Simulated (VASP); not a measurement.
## KAl2H8 (a cell with a defect): single point with PBE

System: KAl2H8 (a cell with a defect).

```
K H Al
1.0
     0.00000    5.50172    0.00000
     5.50172    0.00000    0.00000
     2.75086    2.75086   -6.39997
K H Al
1 8 2
Direct
  0.57440 0.74031 0.28881
  0.88014 0.98720 0.86343
  0.18940 0.14428 0.48264
  0.57616 0.56973 0.93499
  0.88080 0.38470 0.24597
  0.15946 0.97160 0.19142
  0.78323 0.93438 0.52911
  0.43999 0.46172 0.05465
  0.12474 0.63990 0.67060
  0.91264 0.83661 0.70949
  0.09830 0.19923 0.28348
```

```yaml
Program: VASP 6.6.1
Task: single point
Functional: PBE
Potentials_or_basis: VASP PAW PBE potentials, release 64 (K_sv, H, Al)
Cutoff: 400 eV
k_mesh: 3 × 3 × 2
Occupations: fermi-dirac, width 0.05 eV
Spin: no spin polarisation
Dipole_correction: no
Further_INCAR_settings: ALGO = Normal; EDIFF = 1e-06; NBANDS = 22
```

- Pressure: -1.0 GPa
- Largest force: 0.047 eV/Å
- Band gap on the k mesh: zero (an odd number of electrons rules out a gap without spin polarisation)

Forces in eV/Å, atoms in the order of the input:
```
K    0.000 -0.002 -0.002
H   -0.007  0.000  0.009
H    0.005 -0.001  0.002
H    0.011  0.020  0.041
H   -0.002  0.001  0.008
H    0.000 -0.007 -0.007
H   -0.011  0.005 -0.013
H   -0.009 -0.016 -0.037
H    0.000 -0.003 -0.003
Al  -0.003 -0.002  0.006
Al   0.017  0.005 -0.003
```

Stress tensor (GPa, compression positive):
```
-0.52 -0.19 -0.09
-0.19 -0.82 -0.45
-0.09 -0.45 -1.61
```

Levels at points of the mesh, in eV from the Fermi level:
```
           k point  band 8  band 9  band 10  band 11  band 12  band 13  band 14  band 15
(0.00, 0.00, 0.00)   -4.51   -4.21    -4.10    -3.72     0.81     2.00     2.11     2.76
(0.00, 0.00, 0.50)   -4.22   -4.20    -4.01    -3.67    -0.33     1.87     1.97     2.54
```

Run time: 28 s on 1 thread of Intel Xeon 8259CL, on a shared host, peak memory 0.24 GiB.

Caveat: the k points lie up to 0.49 Å⁻¹ apart, too coarse for converged energies and pressures of a metal.
